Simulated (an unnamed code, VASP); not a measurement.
# Cross-check of EuO between VASP and the unnamed code

Wanted: the spread between two codes on one cell, functional and k mesh. The cell is taken from a series of VASP runs on this material, whose earlier steps may have relaxed, scaled or displaced it; both programs get it as it stands.

Main program and level: unnamed code; plane waves, with VASP 6.6.1 beside it; relaxation of cell and atoms at PBEsol, DFT+U.

### 1. The structure

Symmetry: Fm-3m, No. 225, cubic system. The conventional cell has a = 5.072 Å, b = 5.072 Å, c = 5.072 Å, α = 90.00°, β = 90.00°, γ = 90.00°. Nearest to Eu lie 6 O at 2.54 Å. O has 6 Eu at 2.54 Å nearest. Farther neighbours and most contacts between anions are not listed.

### 2. The unnamed code: relaxation of cell and atoms, PBEsol, DFT+U

The unnamed code runs on its default PAW (the set named soft_2) files.

The relaxed volume is the usual yardstick between codes: its relative difference is about their pressure difference at one cell divided by the bulk modulus.

input.yaml

```yaml
crystal:
  lattice:
    - [0.0, 2.53608164, 2.53608164]
    - [2.53608164, 0.0, 2.53608164]
    - [2.53608164, 2.53608164, 0.0]
  atoms:
    - { symbol: Eu, position: [0.0, 0.0, 0.0], spin: 7.0 }
    - { symbol: O, position: [0.5, 0.5, 0.5] }
hamiltonian:
  xc: pbesol
  pseudopotentials: { kind: paw }
  hubbard: { sites: [{ species: Eu, l: f, u_eff: 6.0 }] }
magnetization:
  spin_polarized: true
kpoints:
  mp_grid: { grid: [16, 16, 16] }
scf:
  occupations: { method: methfessel_paxton, width: 0.15 }
relax:
  f_tol: 0.01
  max_steps: 60
  cell: { stress_tol: 0.05 }
output:
  forces: true
  stress: true
```

Started as:

```console
$ dft run input.yaml --threads 4 --pin off --max-ram 9216MiB --backend cpu --events-out ev --progress --plain --runs-dir out
```

Numbers of over 12 decimals in the logs are rounded to 6 here.

Output:

```text
Eu: projections on atomic orbitals take those of the free atom [Kr 4d10] 4f7 5s2 5p6 5d0 6s2, of charge +0.00 (hamiltonian.pseudopotentials.projection_atoms); the dataset's partial waves leave at most 1.0e-3 of an orbital's norm unspanned inside its sphere
O: projections on atomic orbitals take those of the free atom [He] 2s2 2p4, of charge +0.00 (hamiltonian.pseudopotentials.projection_atoms); the dataset's partial waves leave at most 1.9e-8 of an orbital's norm unspanned inside its sphere
Engine: dft, x86_64-unknown-linux-gnu
Pseudopotentials: kind: paw
Pseudopotential: Eu, paw, valence charge 17, recommended cutoff 420 eV (normal), Eu.paw
Pseudopotential: O, paw, valence charge 6, recommended cutoff 420 eV (normal), O.paw
Functional definition: PBEsol
  exchange = pbesol_x
  correlation = pbesol_c
Crystal: 2 atoms, lattice volume = 32.623 Å³
Basis set: ecut = 420 eV, 609 PW (Γ), exchange–correlation on 48×48×48 points (8 copies of the dense FFT grid, shifted against one another)
Bands: 19, of which v1, the nominal top of the filled ones, is band 12 counted from 1 (11 counted from 0)
Symmetry: 48 space group operations
Space group: Fm-3m (ITA 225), of the structure as read, at distance tolerance 3.2e-5 Å
Magnetic group: BNS 225.116 (UNI 1618), of the structure as read, at distance tolerance 3.2e-5 Å
k-points: 145 of 4096
Non-local potential: Eu, projectors of the file, l = 0: 3, l = 1: 2, l = 2: 2, l = 3: 3
Non-local potential: O, projectors of the file, l = 0: 2, l = 1: 2, l = 2: 1
PAW form: soft (Blöchl's): semilocal exchange-correlation on the pseudo side does not see the compensation charge
PAW frozen core: Eu, regenerated for the run's functional, and the local potential with it (the file was generated under x = pbe(κ = 0.804, μ = 0.219515), c = pbe(β = 0.066725))
PAW frozen core: O, regenerated for the run's functional, and the local potential with it (the file was generated under x = pbe(κ = 0.804, μ = 0.219515), c = pbe(β = 0.066725))
PAW one-centre angular grid: Eu, 590 points (default); XC on 64 Gauss nodes
PAW one-centre angular grid: O, 110 points (default); XC on 64 Gauss nodes
Initial density: superposition of atomic densities (chi_scale 0.1, normalization cell)
Starting moments: Σ|m| = 7 μB on 1 of 2 sites
Initial wavefunctions: pseudopotential atomic-orbital guess
Functional: x = pbesol(κ = 0.804, μ = 0.123457), c = pbesol(β = 0.046)
SCF iter   1: F=—  HF=-9226.906588 eV  |F-HF|=—  |Δ(HF+E_count)|=         —  Δρ=3.53e-1 (↑3.53e-1 ↓2.79e-1)  dr2=6.03e0  dr2_m=2.89e1  M=7.000 μB ∫|m|=7.217 μB  β_m=1.00  ethr=3.10e-3  ⟨swp⟩=5.1  Hψ=22256  notcnv=0
preconditioner: auto → none  [insulator: Δε(μ)=1.374 eV  Ē_g=14.897 eV  σ=0.150 eV  W_gap=1.00  n_scr=14 (ndim 8)  ℏωp=29.8 eV  f_vac=0.000  D(μ)=-0.00/eV (n_scr^D=0)  ε∞_Penn≈5.0]
SCF iter   2: F=—  HF=-9219.362068 eV  |F-HF|=—  |Δ(HF+E_count)|=    7.54e0  S|Δr|=    0.00e0  Δρ=4.84e-2 (↑4.84e-2 ↓3.09e-2)  dr2=3.38e-1  dr2_m=3.40e-1  M=7.000 μB ∫|m|=7.232 μB  β_m=1.00  ethr=3.10e-3  ⟨swp⟩=3.1  Hψ=15919  notcnv=0  defer=283
preconditioner: auto → Kerker (q_TF=auto, 2.574 Å⁻¹)  [metal: Δε(μ)=0.043 eV  Ē_g=14.456 eV  σ=0.150 eV  W_gap=0.24  n_scr=14 (ndim 8)  ℏωp=29.8 eV  f_vac=0.000  D(μ)=0.04/eV (n_scr^D=0)]
spin=Collinear: Kerker preconditioning applied to the charge; magnetization (m = ρ↑ − ρ↓) channel mixes plain (no charge-response kernel on spin).
SCF iter   3: F=—  HF=-9222.064662 eV  |F-HF|=—  |Δ(HF+E_count)|=    2.70e0  S|Δr|=    0.00e0  Δρ=2.14e-2 (↑2.14e-2 ↓1.31e-2)  dr2=2.05e-1  dr2_m=1.93e-2  M=7.000 μB ∫|m|=7.218 μB  β_m=1.00  ethr=1.47e-3  ⟨swp⟩=2.8  Hψ=10685  notcnv=0  defer=283
SCF iter   4: F=—  HF=-9224.838317 eV  |F-HF|=—  |Δ(HF+E_count)|=    2.77e0  S|Δr|=    0.00e0  Δρ=1.89e-2 (↑1.89e-2 ↓4.54e-3)  dr2=4.72e-2  dr2_m=3.77e-2  M=7.000 μB ∫|m|=7.217 μB  β_m=0.30  ethr=8.93e-4  ⟨swp⟩=3.2  Hψ=13232  notcnv=0  defer=316
Mixer restart at iter 4: flushing history
spin-set hold released at iteration 4 (site moments contracting): the magnetisation degrees of freedom join the quasi-Newton model from the next iteration; the mixer history was flushed
SCF iter   5: F=—  HF=-9226.600940 eV  |F-HF|=—  |Δ(HF+E_count)|=    1.76e0  S|Δr|=    0.00e0  Δρ=7.70e-3 (↑4.72e-3 ↓7.70e-3)  dr2=8.18e-3  dr2_m=1.02e-2  M=7.000 μB ∫|m|=7.215 μB  β_m=0.65  ethr=2.05e-4  ⟨swp⟩=2.4  Hψ=11830  notcnv=0  defer=319
SCF iter   6: F=—  HF=-9228.105990 eV  |F-HF|=—  |Δ(HF+E_count)|=    1.51e0  S|Δr|=    0.00e0  Δρ=3.38e-2 (↑3.38e-2 ↓3.03e-3)  dr2=2.37e-1  dr2_m=9.71e-2  M=7.000 μB ∫|m|=7.195 μB  β_m=0.50  ethr=3.55e-5  ⟨swp⟩=4.3  Hψ=20198  notcnv=0  defer=427
SCF iter   7: F=—  HF=-9227.994982 eV  |F-HF|=—  |Δ(HF+E_count)|=   1.11e-1  S|Δr|=    0.00e0  Δρ=3.55e-3 (↑3.55e-3 ↓2.70e-3)  dr2=4.55e-4  dr2_m=2.84e-3  M=7.000 μB ∫|m|=7.207 μB  β_m=0.68  ethr=3.55e-5  ⟨swp⟩=3.9  Hψ=14833  notcnv=0  defer=415
SCF iter   8: F=—  HF=-9227.998119 eV  |F-HF|=—  |Δ(HF+E_count)|=   3.14e-3  S|Δr|=    0.00e0  Δρ=1.27e-3 (↑1.27e-3 ↓8.26e-4)  dr2=1.82e-4  dr2_m=2.89e-4  M=7.000 μB ∫|m|=7.209 μB  β_m=0.84  ethr=1.98e-6  ⟨swp⟩=2.3  Hψ=10517  notcnv=0  defer=382
[...]
preconditioner: auto → Kerker (q_TF=auto, 2.571 Å⁻¹)  [metal: Δε(μ)=0.042 eV  Ē_g=14.431 eV  σ=0.150 eV  W_gap=0.23  n_scr=14 (ndim 8)  ℏωp=29.7 eV  f_vac=0.000  D(μ)=0.04/eV (n_scr^D=0)]
spin=Collinear: Kerker preconditioning applied to the charge; magnetization (m = ρ↑ − ρ↓) channel mixes plain (no charge-response kernel on spin).
SCF iter   3: F=—  HF=-9222.362240 eV  |F-HF|=—  |Δ(HF+E_count)|=    3.23e0  S|Δr|=    0.00e0  Δρ=2.14e-2 (↑2.14e-2 ↓1.35e-2)  dr2=2.18e-1  dr2_m=1.86e-2  M=7.000 μB ∫|m|=7.216 μB  β_m=1.00  ethr=1.47e-3  ⟨swp⟩=2.8  Hψ=10698  notcnv=0  defer=284
SCF iter   4: F=—  HF=-9224.729031 eV  |F-HF|=—  |Δ(HF+E_count)|=    2.37e0  S|Δr|=    0.00e0  Δρ=2.29e-2 (↑2.29e-2 ↓3.52e-3)  dr2=9.12e-2  dr2_m=4.57e-2  M=7.000 μB ∫|m|=7.218 μB  β_m=0.30  ethr=9.46e-4  ⟨swp⟩=3.3  Hψ=13743  notcnv=0  defer=339
Mixer restart at iter 4: flushing history
spin-set hold released at iteration 4 (site moments contracting): the magnetisation degrees of freedom join the quasi-Newton model from the next iteration; the mixer history was flushed
SCF iter   5: F=—  HF=-9226.605559 eV  |F-HF|=—  |Δ(HF+E_count)|=    1.88e0  S|Δr|=    0.00e0  Δρ=6.89e-3 (↑5.19e-3 ↓6.89e-3)  dr2=6.36e-3  dr2_m=9.36e-3  M=7.000 μB ∫|m|=7.216 μB  β_m=0.65  ethr=3.97e-4  ⟨swp⟩=2.5  Hψ=11478  notcnv=0  defer=341
SCF iter   6: F=—  HF=-9228.125235 eV  |F-HF|=—  |Δ(HF+E_count)|=    1.52e0  S|Δr|=    0.00e0  Δρ=3.68e-2 (↑3.68e-2 ↓3.25e-3)  dr2=2.89e-1  dr2_m=1.15e-1  M=7.000 μB ∫|m|=7.194 μB  β_m=0.51  ethr=2.77e-5  ⟨swp⟩=4.3  Hψ=19118  notcnv=0  defer=452
SCF iter   7: F=—  HF=-9227.995685 eV  |F-HF|=—  |Δ(HF+E_count)|=   1.30e-1  S|Δr|=    0.00e0  Δρ=3.56e-3 (↑3.56e-3 ↓2.44e-3)  dr2=3.99e-4  dr2_m=2.65e-3  M=7.000 μB ∫|m|=7.207 μB  β_m=0.67  ethr=2.77e-5  ⟨swp⟩=4.5  Hψ=16156  notcnv=0  defer=432
SCF iter   8: F=—  HF=-9227.998660 eV  |F-HF|=—  |Δ(HF+E_count)|=   2.97e-3  S|Δr|=    0.00e0  Δρ=1.26e-3 (↑1.26e-3 ↓7.67e-4)  dr2=1.47e-4  dr2_m=2.77e-4  M=7.000 μB ∫|m|=7.209 μB  β_m=0.84  ethr=1.74e-6  ⟨swp⟩=2.3  Hψ=10710  notcnv=0  defer=392
SCF iter   9: F=—  HF=-9227.998799 eV  |F-HF|=—  |Δ(HF+E_count)|=   1.38e-4  S|Δr|=    0.00e0  Δρ=3.28e-4 (↑3.28e-4 ↓2.26e-4)  dr2=6.64e-5  dr2_m=1.16e-6  M=7.000 μB ∫|m|=7.211 μB  β_m=0.71  ethr=6.38e-7  ⟨swp⟩=2.0  Hψ=8509  notcnv=0  defer=393
SCF iter  10: F=—  HF=-9227.998787 eV  |F-HF|=—  |Δ(HF+E_count)|=   1.12e-5  S|Δr|=    0.00e0  Δρ=7.10e-5 (↑6.23e-5 ↓7.10e-5)  dr2=2.40e-6  dr2_m=6.66e-7  M=7.000 μB ∫|m|=7.211 μB  β_m=0.83  ethr=2.89e-7  ⟨swp⟩=2.0  Hψ=6547  notcnv=0  defer=392
SCF iter  11: F=—  HF=-9227.998790 eV  |F-HF|=—  |Δ(HF+E_count)|=   2.73e-6  S|Δr|=    0.00e0  Δρ=2.62e-5 (↑2.34e-5 ↓2.62e-5)  dr2=5.40e-7  dr2_m=6.54e-8  M=7.000 μB ∫|m|=7.211 μB  β_m=0.92  ethr=1.04e-8  ⟨swp⟩=2.0  Hψ=8355  notcnv=0  defer=392
iter 12 met the thresholds in force, and the SCF goes on: an eigenvalue changes by 0.52 meV, over its tolerance of 0.50 meV (output.eigenvalues, Limitations)
SCF iter  12: F=-9227.998791 eV  HF=-9227.998791 eV  |F-HF|=1.95e-8  |Δ(HF+E_count)|=   5.14e-7  S|Δr|=    0.00e0  Δρ=5.38e-6 (↑4.95e-6 ↓5.38e-6)  dr2=2.56e-8  dr2_m=3.09e-9  M=7.000 μB ∫|m|=7.211 μB  β_m=0.96  ethr=4.35e-10  ⟨swp⟩=1.8  Hψ=15413  notcnv=0
SCF iter  13: F=-9227.998791 eV  HF=-9227.998791 eV  |F-HF|=4.15e-10  |Δ(HF+E_count)|=   2.90e-8  S|Δr|=    0.00e0  Δρ=1.14e-6 (↑5.25e-7 ↓1.14e-6)  dr2=7.64e-10  dr2_m=7.86e-11  M=7.000 μB ∫|m|=7.212 μB  ethr=1.11e-10  ⟨swp⟩=1.3  Hψ=14575  notcnv=0
SCF 1 converged in 13 iterations: F = -9227.998791 eV  dr2 = 7.64e-10
SCF converged after 7 iterations
Stability not checked: this state was not tested for a lower state beside it, because cold or Methfessel-Paxton smearing, or corrected tetrahedra, fill the levels in a way that the test cannot read (fill_not_monotonic; see scf.lower_state_search)
Magnetization: 7.0000 μB (15.0000 up, 8.0000 down)
Absolute magnetization: 7.2115 μB (∫|ρ↑−ρ↓|, with the PAW one-centre terms)
Spin contamination: 0.0154 ħ² per cell (⟨S²⟩ above its minimum at these occupations)
Per-site moments (μB) at R_I (Å): [(6.728654, 1.048476), (-0.090862, 1.048476)]
Free energy (F): -9227.998791 eV
Harris-Foulkes:  -9227.998791 eV  (|F-HF|=0.00e0)
Internal energy: -9227.999694 eV  (E = F + TS)
E sigma→0 (E₀):  -9227.999016 eV
Entropy (-TS):   0.000903 eV (0.452 meV/atom)
Fermi energy:    13.129958 eV
Step filling:    the computed levels leave a gap of 0.0212 eV = 0.1 smearing widths at the electron count; against every level under it full and every level over it empty, smearing changes F+E_penalty+E_count by +0.209 meV and its σ→0 estimate by -0.017 meV
--- Per-component energies (eV) ---
  E_band       = 62.684699
  E_kinetic    = 528.665119
  E_local      = -1923.707719  (includes V_loc(G=0)·N_el)
  E_nonlocal   = 528.451648
  E_hartree    = 755.216583
  E_xc         = -250.318140
  E_vxc        = -297.934079  (∫ρ·V_xc dr)
  E_hubbard    = 0.264056  (on-site DFT+U / exact-exchange correction)
  E_vhub       = -20.336315  (the Hubbard potential's part of the band-sum identity)
  E_paw        = -6441.932742  (= ΣΔE_a)
  E_vpaw       = -262.889460  (= ΣTr[D̂ρ^β])
  E_aug_tail   = 0.002427  (compensation charges beyond the density's cutoff)
  E_ewald      = -2425.263045
  E_core_change = 0.622119  (= ΣΔE_core)
  E_smearing   = 0.000903  (= −TS)
  E_closure    = 0.000000  (closes the sum)
  Σ components = -9227.998791   (vs F -9227.998791, Δ=0.00e0)
--- Forces (eV/Å), atoms counted from 1 ---
  atom   1  Eu    -0.00000000    -0.00000000    -0.00000000
  atom   2  O      0.00000000    -0.00000000     0.00000000
  max |Σ_I F_I| component: 5.68e-29 eV/Å
--- Stress (GPa, compression-positive) ---
        0.024511      -0.000000      -0.000000
       -0.000000       0.024511      -0.000000
       -0.000000      -0.000000       0.024511
  P = ⅓ Tr σ = 0.0245 GPa (0.245 kbar)
--- Relaxed structure (3 steps of the walk, 3 accepted, 1 SCFs on fresh bases) ---
  F+E_penalty+E_count = -9227.99879062 eV   max|allowed force component| = 3.471e-29 eV/Å   (the final SCF, on the basis selected at the relaxed cell)
  cell:  # Å, volume = 32.8423 Å³
    - [0, 2.541760, 2.541760]
    - [2.541760, 0, 2.541760]
    - [2.541760, 2.541760, 0]
  atoms:
    - { symbol: Eu, position: [0, 0, 0] }
    - { symbol: O, position: [0.500000, 0.500000, 0.500000] }
```

The job ended after 13 s (4 threads of Intel Xeon Platinum 8488C (Sapphire Rapids), shared host; peak memory 0.62 GiB).

[end of part 1 of 2]

[Lines on the potential files, build, host, timing and source positions are cut from VASP's logs without a mark.]

[Logs are printed without paths, hosts, clocks, repeated set-up lines and the standing remarks that a program may print on its own settings, such as how far it seeks lower states.]

[Hosts, paths, dates, database ids (printed as entryN), source tags and the programs' standing remarks are cut or masked in the printed files.]
